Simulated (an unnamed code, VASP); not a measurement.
# Cross-check of HCl between VASP and the unnamed code

One calculation is typed for both programs; each brings its own data sets. How far apart do they land? Of the first pair: The two relaxations start from unlike cells of this crystal (the structure described is the unnamed code's start), so only their ends are compared.

Main program and level: unnamed code; plane waves, with VASP 6.6.1 beside it; PBE with D4, LDA and PBE.

**1. The structure**

Symmetry: I4/mmm, No. 139, tetragonal system. Conventional cell: a = 5.328 Å, b = 5.328 Å, c = 3.067 Å, α = 90.00°, β = 90.00°, γ = 90.00°. Nearest to H lie 2 Cl at 1.53 Å. Nearest to Cl lie 2 H at 1.53 Å. Farther neighbours and most contacts between anions are not listed.

As a file:

```
H Cl
1.0
     0.00000    3.76760    3.76777
     1.53353    0.00000    3.76777
     1.53353    3.76760    0.00000
H Cl
1 1
Direct
  0.00000 0.00000 0.00000
  0.50000 0.50000 0.50000
```

**2. VASP: relaxation of cell and atoms, PBE with D4**

The relaxed volume is the usual yardstick between codes: in a stiff, nearly cubic crystal its relative difference is about their pressure difference at one cell divided by the bulk modulus.

Lines of VASP's logs that name or quote its potential files are left out.

Input file INCAR:

```
SYSTEM = HCl
PREC = Accurate
ENCUT = 500
EDIFF = 1E-07
NELM = 120
ISMEAR = 0
SIGMA = 0.01
LREAL = .FALSE.
ALGO = Normal
GGA = PE
IVDW = 13
NBANDS = 10
LORBIT = 11
LWAVE = .FALSE.
LCHARG = .FALSE.
ISIF = 3
IBRION = 2
NSW = 80
EDIFFG = -0.005
LASPH = .TRUE.
GGA_COMPAT = .FALSE.
NELMIN = 4
EFERMI = MIDGAP
KPAR = 2
```

Input file POSCAR:

```
HCl
1.0
    0.0000000000      3.5525526557      3.5525827662
    1.5335556409      0.0000000000      3.5525827662
    1.5335556409      3.5525526557      0.0000000000
H Cl
1 1
Direct
    0.0000000000      0.0000000000      0.0000000000
    0.5000000000      0.5000000000      0.5000000000
```

Input file KPOINTS:

```
Automatic mesh
0
Gamma
8 8 8
0 0 0
```

Potentials, in the order of the species: H and Cl (PBE family, release 64).

Run with:

```sh
> mpirun -np 2 vasp_std
```

Numbers of over 12 decimals in the logs are rounded to 6 here.

What it wrote:

```text
[banner, memory and clock lines left out]
running    2 mpi-ranks, on    1 nodes
 distrk:  each k-point on    1 cores,    2 groups
 distr:  one band on    1 cores,    1 groups

 POSCAR found type information on POSCAR H Cl
 POSCAR found :  2 types and       2 ions
|                                                                             |
|           W    W    AA    RRRRR   N    N  II  N    N   GGGG   !!!           |
|           W    W   A  A   R    R  NN   N  II  NN   N  G    G  !!!           |
|           W    W  A    A  R    R  N N  N  II  N N  N  G       !!!           |
|           W WW W  AAAAAA  RRRRR   N  N N  II  N  N N  G  GGG   !            |
|           WW  WW  A    A  R   R   N   NN  II  N   NN  G    G                |
|           W    W  A    A  R    R  N    N  II  N    N   GGGG   !!!           |
|                                                                             |
|     Inconsistent Bravais lattice types found for crystalline and            |
|     reciprocal lattice:                                                     |
|                                                                             |
|        Crystalline: face-centered orthorhombic                              |
|        Reciprocal : body-centered tetragonal                                |
|                    (instead of body-centered orthorhombic)                  |
|                                                                             |
|     In most cases this is due to inaccuracies in the specification of       |
|     the crytalline lattice vectors.                                         |
|                                                                             |
|     Suggested SOLUTIONS:                                                    |
|      ) Refine the lattice parameters of your structure,                     |
|      ) and/or try changing SYMPREC.                                         |
|                                                                             |

 LDA part: xc-table for (Slater+PW92), standard interpolation
 POSCAR, INCAR and KPOINTS ok, starting setup
 FFT: planning ... GRIDC
 FFT: planning ... GRID_SOFT
 FFT: planning ... GRID
 WAVECAR not read
 entering main loop
       N       E                     dE             d eps       ncg     rms          rms(c)
DAV:   1     0.302988364914E+02    0.30299E+02   -0.31880E+03  1940   0.601E+02
DAV:   2    -0.379849030974E+01   -0.34097E+02   -0.32753E+02  2350   0.118E+02
DAV:   3    -0.561188314353E+01   -0.18134E+01   -0.18104E+01  2350   0.293E+01
DAV:   4    -0.562576683168E+01   -0.13884E-01   -0.13882E-01  2538   0.288E+00
DAV:   5    -0.562588602194E+01   -0.11919E-03   -0.11919E-03  2540   0.230E-01    0.461E+00
DAV:   6    -0.557614928003E+01    0.49737E-01   -0.12917E-01  2212   0.174E+00    0.303E+00
DAV:   7    -0.557787632376E+01   -0.17270E-02   -0.66480E-02  2262   0.140E+00    0.934E-01
DAV:   8    -0.557891752764E+01   -0.10412E-02   -0.62939E-03  2258   0.473E-01    0.102E-01
DAV:   9    -0.557894607502E+01   -0.28547E-04   -0.12096E-04  2394   0.789E-02    0.469E-02
DAV:  10    -0.557898482679E+01   -0.38752E-04   -0.37150E-05  2170   0.455E-02    0.820E-03
DAV:  11    -0.557898512977E+01   -0.30298E-06   -0.10650E-06  2924   0.758E-03    0.693E-03
DAV:  12    -0.557898530143E+01   -0.17166E-06   -0.21901E-07  2214   0.290E-03    0.278E-04
DAV:  13    -0.557898530451E+01   -0.30822E-08   -0.98564E-09  1216   0.688E-04
   1 F= -.57375478E+01 E0= -.57375478E+01  d E =-.573755E+01
[... from here on, the cycles between the ionic steps are left out ...]
   2 F= -.57375586E+01 E0= -.57375586E+01  d E =-.107815E-04
   3 F= -.57375840E+01 E0= -.57375840E+01  d E =-.362297E-04
   4 F= -.57376015E+01 E0= -.57376015E+01  d E =-.537062E-04
   5 F= -.57376053E+01 E0= -.57376053E+01  d E =-.381167E-05
   6 F= -.57376152E+01 E0= -.57376152E+01  d E =-.136920E-04
   7 F= -.57376281E+01 E0= -.57376281E+01  d E =-.265746E-04
   8 F= -.57376262E+01 E0= -.57376262E+01  d E =-.247382E-04
 curvature:   0.70 expect dE= 0.497E-05 dE for cont linesearch  0.115E-05
 ZBRENT: bracketing found
 ZBRENT: interpolating
 opt :   0.9492  next Energy=    -5.737632 (dE=-0.303E-04)
 bond charge predicted
       N       E                     dE             d eps       ncg     rms          rms(c)
DAV:   1    -0.557687032892E+01   -0.55281E-03   -0.59341E-03  1930   0.468E-01    0.713E-02
DAV:   2    -0.557672126648E+01    0.14906E-03   -0.28292E-04  1966   0.979E-02    0.289E-02
DAV:   3    -0.557668056204E+01    0.40704E-04   -0.13960E-04  2058   0.631E-02    0.191E-02
DAV:   4    -0.557667786872E+01    0.26933E-05   -0.59769E-06  2132   0.138E-02    0.499E-03
DAV:   5    -0.557667743524E+01    0.43347E-06   -0.12735E-06  2064   0.659E-03    0.232E-03
DAV:   6    -0.557667733737E+01    0.97872E-07   -0.31720E-08  1952   0.136E-03
   9 F= -.57376326E+01 E0= -.57376326E+01  d E =-.310659E-04
 curvature:  -2.24 expect dE=-0.869E-06 dE for cont linesearch -0.103E-07
 trial: gam=-0.06731 g(F)=  0.250E-58 g(S)=  0.387E-06 ort = 0.150E-05 (trialstep = 0.239E+00)
 search vector abs. value=  0.241E-05
 reached required accuracy - stopping structural energy minimisation
```

OUTCAR, selected parts (step 2):

```text
ion  position               nearest neighbor table
   1  0.000  0.000  0.000-   2 1.53   2 1.53
   2  0.500  0.500  0.500-   1 1.53   1 1.53

  LATTYP: Found a face centered orthorhombic cell.
 ALAT       =     3.0671112818
 B/A-ratio  =     2.3165463065
 C/A-ratio  =     2.3165659409

 Subroutine GETGRP returns: Found  8 space group operations
 (whereof  8 operations were pure point group operations)

The static configuration has the point symmetry D_2h.

 Found     95 irreducible k-points:

   k-points           NKPTS =     95   k-points in BZ     NKDIM =     95   number of bands    NBANDS=     10

   dimension x,y,z NGX =    40 NGY =   28 NGZ =   28
   dimension x,y,z NGXF=    80 NGYF=   56 NGZF=   56

   ENCUT  =  500.0 eV  36.75 Ry    6.06 a.u.   9.16  7.05  7.05*2*pi/ulx,y,z

   NELECT =       8.0000    total number of electrons

 k-points in reciprocal lattice and weights: Automatic mesh
   0.00000000  0.00000000  0.00000000       0.002
   0.12500000 -0.00000000  0.00000000       0.016
   0.25000000 -0.00000000  0.00000000       0.016
   0.37500000  0.00000000  0.00000000       0.016
   0.50000000 -0.00000000  0.00000000       0.008
   0.12500000  0.12500000  0.00000000       0.004
   0.12500000  0.00000000  0.12500000       0.004
   0.25000000  0.12500000  0.00000000       0.016
   0.12500000 -0.12500000  0.12500000       0.016
[...]
0.12500000 -0.37500000  0.50000000       0.004
   0.00000000  0.50000000  0.50000000       0.002

 average (electrostatic) potential at core
       1 -39.3778       2 -96.0799

 E-fermi :  -1.1038

 k-point     1 :       0.0000    0.0000    0.0000
  band No.  band energies     occupation
      1     -16.9796      2.00000
      2      -2.8286      2.00000
      3      -2.7662      2.00000
      4      -2.7662      2.00000
      5       0.6229      0.00000
      6       4.6107      0.00000
      7       8.5694      0.00000
      8      14.1587      0.00000
      9      14.1587      0.00000
    ...

 k-point     2 :       0.1250   -0.0000    0.0000
  band No.  band energies     occupation
      1     -16.7880      2.00000
      2      -4.6447      2.00000
      3      -2.7784      2.00000
      4      -2.7515      2.00000
      5       2.7892      0.00000
      6       5.0748      0.00000
      7       8.8623      0.00000
      8      11.9041      0.00000
      9      12.0472      0.00000
    ...

 k-point     3 :       0.2500   -0.0000    0.0000
  band No.  band energies     occupation
      1     -16.2525      2.00000
      2      -7.1009      2.00000
      3      -2.7743      2.00000
      4      -2.7045      2.00000
      5       5.7862      0.00000
      6       6.6751      0.00000
      7       8.7862      0.00000
      8       9.9819      0.00000
      9      11.1530      0.00000
    ...

  DFT-D4 for vdW energy calculation

  Edisp (eV):   -0.16096

  Total       0.00398     0.00031     0.00032    -0.00000     0.00000     0.00000
  in kB       0.16670     0.01318     0.01334    -0.00000     0.00000     0.00000
  external pressure =        0.06 kB  Pullay stress =        0.00 kB

  energy-cutoff  :      500.00
  volume of cell :       38.26
      direct lattice vectors                 reciprocal lattice vectors
     0.000000000  3.531874369  3.531870741    -0.326071689  0.141567889  0.141568035
     1.533405127 -0.000000000  3.531870741     0.326071689 -0.141567889  0.141568035
     1.533405127  3.531874369  0.000000000     0.326071689  0.141567889 -0.141568035

 POSITION                                       TOTAL-FORCE (eV/Angst)
 -----------------------------------------------------------------------------------
      0.00000     -0.00000      0.00000        -0.000000      0.000000      0.000000
      1.53341      3.53187      3.53187         0.000000     -0.000000      0.000000
 -----------------------------------------------------------------------------------
    total drift:                               -0.000000     -0.000000      0.000000

  FREE ENERGIE OF THE ION-ELECTRON SYSTEM (eV)
  ---------------------------------------------------
  free  energy   TOTEN  =        -5.7376325761 eV

  energy  without entropy=       -5.7376325761  energy(sigma->0) =       -5.73763258

 reached required accuracy - stopping structural energy minimisation

 total charge
# of ion       s       p       d       tot
------------------------------------------
    1        0.422   0.048   0.000   0.470
    2        1.583   3.577   0.000   5.159
--------------------------------------------------
tot          2.005   3.625   0.000   5.630

[... 3 further parts left out ...]
```

The gap is read on the k-mesh alone, so it is an upper bound where the band edges lie off the mesh. The run keeps the 8 symmetry operations of its start, so it cannot find a distortion of lower symmetry.

**3. The unnamed code: relaxation of cell and atoms, PBE with D4**

The unnamed code runs on its default PAW (the set named soft_2) files.

Its own start cell and the same functional and mesh now go to the unnamed code, which takes its cutoff from its data sets.

Input file input.yaml:

```yaml
crystal:
  lattice:
    - [0.0, 3.7676014289, 3.7677659897]
    - [1.5335270859, 0.0, 3.7677659897]
    - [1.5335270859, 3.7676014289, 0.0]
  atoms:
    - { symbol: H, position: [0.0, 0.0, 0.0] }
    - { symbol: Cl, position: [0.5, 0.5, 0.5] }
kpoints:
  mp_grid: { grid: [8, 8, 8] }
hamiltonian:
  xc: pbe
  dispersion: d4
scf:
  occupations: { method: fixed }
output:
  forces: true
  stress: true
  eigenvalues: true
relax:
  adjacent_minimum: "off"
  f_tol: 0.001
  max_steps: 60
  cell: { stress_tol: 0.01 }
```

Run with:

```sh
> dft run input.yaml --threads 4 --pin off --max-ram 7168MiB --backend cpu --events-out ev --progress --plain --runs-dir out
```

What it wrote:

```text
Warning: 8 symmetry operations that the atoms keep within the bar at which the run's group was sought (crystal.symmetry.tolerance 1.0e-5, or twice it) were not taken beside the 8 unitary ones that the detection took (of a slab, those that keep its plane). If the more symmetric cell is meant, write the vectors of crystal.lattice to more decimals, or, with the positions in fractional coordinates, give it by lengths and [...]
Engine: dft, aarch64-unknown-linux-gnu
Pseudopotentials: kind: paw
Pseudopotential: H, paw, valence charge 1, recommended cutoff 420 eV (normal), H.paw
Pseudopotential: Cl, paw, valence charge 7, recommended cutoff 420 eV (normal), Cl.paw
Functional definition: PBE
  parameter kappa = 0.804
  parameter beta = 0.066725
  exchange = pbe_x(kappa = kappa, mu = beta*pi^2/3)
  correlation = pbe_c(beta = beta)
Crystal: 2 atoms, lattice volume = 43.538 Å³
Basis set: ecut = 420 eV, 821 PW (Γ), exchange–correlation on 72×60×60 points (8 copies of the dense FFT grid, shifted against one another)
Bands: 8, of which v1, the nominal top of the filled ones, is band 4 counted from 1 (3 counted from 0)
Symmetry: 8 space group operations
Space group: Fmmm (ITA 69), of the structure as read, at distance tolerance 3.5e-5 Å
k-points: 95 of 512
Non-local potential: H, projectors of the file, l = 0: 2, l = 1: 1
Non-local potential: Cl, projectors of the file, l = 0: 2, l = 1: 2, l = 2: 2
PAW form: soft (Blöchl's): semilocal exchange-correlation on the pseudo side does not see the compensation charge
PAW one-centre angular grid: H, 110 points (default); XC on 64 Gauss nodes
PAW one-centre angular grid: Cl, 110 points (default); XC on 64 Gauss nodes
Initial density: superposition of atomic densities (neutral atoms: chi_scale 0, normalization atom), corrected by the library's trained network
Initial wavefunctions: pseudopotential atomic-orbital guess
Functional: x = pbe(κ = 0.804, μ = 0.219515), c = pbe(β = 0.066725)
SCF iter   1: F=—  HF=-1095.877277 eV  |F-HF|=—  |Δ(HF+E_count)|=         —  Δρ=5.42e-3  dr2=6.66e-3  ethr=1.77e-3  ⟨swp⟩=5.3  Hψ=5401  notcnv=0  defer=171
preconditioner: auto → none  [insulator: Δε(μ)=2.890 eV  Ē_g=15.016 eV  n_scr=4 (ndim 8)  ℏωp=15.9 eV  f_vac=0.178  ε∞_Penn≈2.1]
SCF iter   2: F=—  HF=-1095.876159 eV  |F-HF|=—  |Δ(HF+E_count)|=   1.12e-3  Δρ=2.17e-3  dr2=8.92e-4  ethr=8.32e-5  ⟨swp⟩=2.4  Hψ=1782  notcnv=0  defer=188
SCF iter   3: F=—  HF=-1095.876138 eV  |F-HF|=—  |Δ(HF+E_count)|=   2.12e-5  Δρ=4.87e-4  dr2=6.57e-5  ethr=1.12e-5  ⟨swp⟩=2.9  Hψ=1244  notcnv=0  defer=190
SCF iter   4: F=—  HF=-1095.876137 eV  |F-HF|=—  |Δ(HF+E_count)|=   7.74e-7  Δρ=5.44e-5  dr2=4.98e-7  ethr=8.21e-7  ⟨swp⟩=2.8  Hψ=1262  notcnv=0  defer=166
iter 5 did not close the SCF: its close was put off for the readings that it lacked (scf_convergence_deferred on its scf_iter line)
SCF iter   5: F=-1095.876138 eV  HF=-1095.876138 eV  |F-HF|=4.04e-9  |Δ(HF+E_count)|=   9.43e-7  Δρ=9.12e-6  dr2=3.49e-8  ethr=6.23e-9  ⟨swp⟩=2.7  Hψ=1218  notcnv=0  defer=183
SCF iter   6: F=-1095.876138 eV  HF=-1095.876138 eV  |F-HF|=2.96e-9  |Δ(HF+E_count)|=   4.47e-9  Δρ=3.57e-6  dr2=4.48e-9  ethr=4.36e-10  ⟨swp⟩=5.7  Hψ=4745  notcnv=0
SCF 1 converged in 6 iterations: F = -1095.876138 eV  dr2 = 4.48e-9
  greatest PAW one-centre occupation: 0.899 electrons in one spin orbital (limit 2), on the Cl atom at site 1 (counted from 0), in its partial waves of l = 0
relax step   1: F+E_penalty+E_count = -1095.87613812 eV  Δ(F+E_penalty+E_count) = +0.000e0 eV  max|allowed force component| = 5.118e-29 eV/Å  Δτ_max = 0.0000 Å  P = -0.070 GPa  Ω = 43.538 Å³  (6 SCF iters, dr2 threshold 1.00e-7 eV, accepted)
[...]
relax step   6: F+E_penalty+E_count = -1095.88213502 eV  Δ(F+E_penalty+E_count) = -1.707e-5 eV  max|allowed force component| = 6.311e-30 eV/Å  Δτ_max = 0.0000 Å  P = -0.000 GPa  Ω = 39.421 Å³  energy of the carried Pulay correction = +1.148e-3 eV  (3 SCF iters, dr2 threshold 6.31e-9 eV, accepted)
[...]
relax step   7: F+E_penalty+E_count = -1095.88128019 eV  Δ(F+E_penalty+E_count) = +8.548e-4 eV  max|allowed force component| = 6.311e-30 eV/Å  Δτ_max = 0.0000 Å  P = -0.015 GPa  Ω = 39.421 Å³  stress off target by 2.18e-2 GPa  SCF on the basis re-selected at this cell (its energy is not comparable with the rows above)  (6 SCF iters)
[...]
relax step   8: F+E_penalty+E_count = -1095.88134883 eV  Δ(F+E_penalty+E_count) = -6.864e-5 eV  max|allowed force component| = 6.705e-30 eV/Å  Δτ_max = 0.0000 Å  P = +0.001 GPa  Ω = 39.230 Å³  energy of the carried Pulay correction = +5.585e-5 eV  (4 SCF iters, dr2 threshold 1.19e-9 eV, accepted)
[...]
relax step   9: F+E_penalty+E_count = -1095.88128607 eV  Δ(F+E_penalty+E_count) = +6.276e-5 eV  max|allowed force component| = 3.944e-31 eV/Å  Δτ_max = 0.0000 Å  P = +0.001 GPa  Ω = 39.230 Å³  stress off target by 3.43e-3 GPa  SCF on the basis re-selected at this cell (its energy is not comparable with the rows above)  (5 SCF iters)
basis re-selected at this cell: Δ(F+E_penalty+E_count) = +6.276e-5 eV, ΔP = -0.000 GPa vs the last step (what re-selecting the basis moved, of the pressure what is left beyond the Pulay correction that the steps carried, after the strain that the cell walked since its last selection, with what the two solves' SCF thresholds leave and, on support functions, any second-order correction that the steps lacked; it is no m [...]
SCF converged after 5 iterations
Free energy (F): -1095.881286 eV
Harris-Foulkes:  -1095.881286 eV  (|F-HF|=6.82e-13)
Internal energy: -1095.881286 eV  (E = F + TS)
E sigma→0 (E₀):  -1095.881286 eV
Fermi energy:    -1.793969 eV
--- Per-component energies (eV) ---
  E_band       = -52.598552
  E_kinetic    = 172.932719
  E_local      = -337.661160  (includes V_loc(G=0)·N_el)
  E_nonlocal   = 29.885389
  E_hartree    = 106.035831
  E_xc         = -115.064716
  E_vxc        = -132.287193  (∫ρ·V_xc dr)
  E_paw        = -659.848868  (= ΣΔE_a)
  E_vpaw       = 2.460839  (= ΣTr[D̂ρ^β])
  E_aug_tail   = -0.000800  (compensation charges beyond the density's cutoff)
  E_ewald      = -292.003640
  E_disp       = -0.156041  (pairwise vdW)
  E_smearing   = -0.000000  (= −TS)
  E_closure    = -0.000000  (closes the sum)
  Σ components = -1095.881286   (vs F -1095.881286, Δ=0.00e0)
--- Forces (eV/Å), atoms counted from 1 ---
  atom   1  H      0.00000000     0.00000000     0.00000000
  atom   2  Cl     0.00000000     0.00000000     0.00000000
  max |Σ_I F_I| component: 7.89e-31 eV/Å
--- Stress (GPa, compression-positive) ---
        0.003428       0.000000      -0.000000
        0.000000      -0.000471      -0.000000
       -0.000000      -0.000000      -0.000469
  P = ⅓ Tr σ = 0.0008 GPa (0.008 kbar)
--- Band table (eV; the first three rows and the last of 95) ---
  k-point 0: bands = ["-16.2578", "-2.1757", "-2.1049", "-2.1049", "1.2331", "5.2388", "9.1143", "14.3794"]
  k-point 1: bands = ["-16.0692", "-3.9848", "-2.1104", "-2.0855", "3.3835", "5.6950", "9.4003", "12.3498"]
  k-point 2: bands = ["-15.5424", "-6.4266", "-2.0919", "-2.0272", "6.3805", "7.2492", "9.3485", "10.4901"]
  k-point 94: bands = ["-16.0965", "-3.6093", "-2.2671", "-1.9586", "1.0745", "8.2295", "9.3039", "11.9023"]
--- Relaxed structure (7 steps of the walk, 7 accepted, 2 SCFs on fresh bases) ---
  F+E_penalty+E_count = -1095.88128607 eV   max|allowed force component| = 3.944e-31 eV/Å   (the final SCF, on the basis selected at the relaxed cell)
  cell:  # Å, volume = 39.2302 Å³
    - [0, 3.573316, 3.573315]
    - [1.536199, 0, 3.573315]
    - [1.536199, 3.573316, 0]
  atoms:
    - { symbol: H, position: [0, 0, 0] }
    - { symbol: Cl, position: [0.500000, 0.5, 0.500000] }
```

Run time: 5.7 s. Hardware: 4 threads of Arm Neoverse V2, shared host.

The column dr2 measures how far the density is from self-consistency, as an energy; F and HF (Harris–Foulkes) agree once it is small.

**4. Side by side**

Known differences besides the potentials themselves: fixed occupations in the unnamed code, narrow Gaussian smearing in VASP; the cutoff is 420 eV in the unnamed code and 500 eV in VASP; the unnamed code adds a Pulay correction to the stress that steers its cell, VASP none. Total energies have different zeros and are not compared.

Both answers:

| quantity | unnamed code | VASP | difference |
| --- | --- | --- | --- |
| volume (Å³) | 39.23 | 38.26 | +2.55 % |
| edge a after relaxation, in the typed setting (Å) | 5.053 | 4.995 | +1.17 % |
| edge b after relaxation, in the typed setting (Å) | 3.889 | 3.850 | +1.02 % |

[end of part 1 of 2]

[Lines on the potential files, build, host, timing and source positions are cut from VASP's logs without a mark.]

[Logs are printed without paths, hosts, clocks, repeated set-up lines and the standing remarks that a program may print on its own settings, such as how far it seeks lower states.]

[Hosts, paths, dates, database ids (printed as entryN), source tags and the programs' standing remarks are cut or masked in the printed files.]

[VASP runs that did not converge can be left out without a line of their own.]
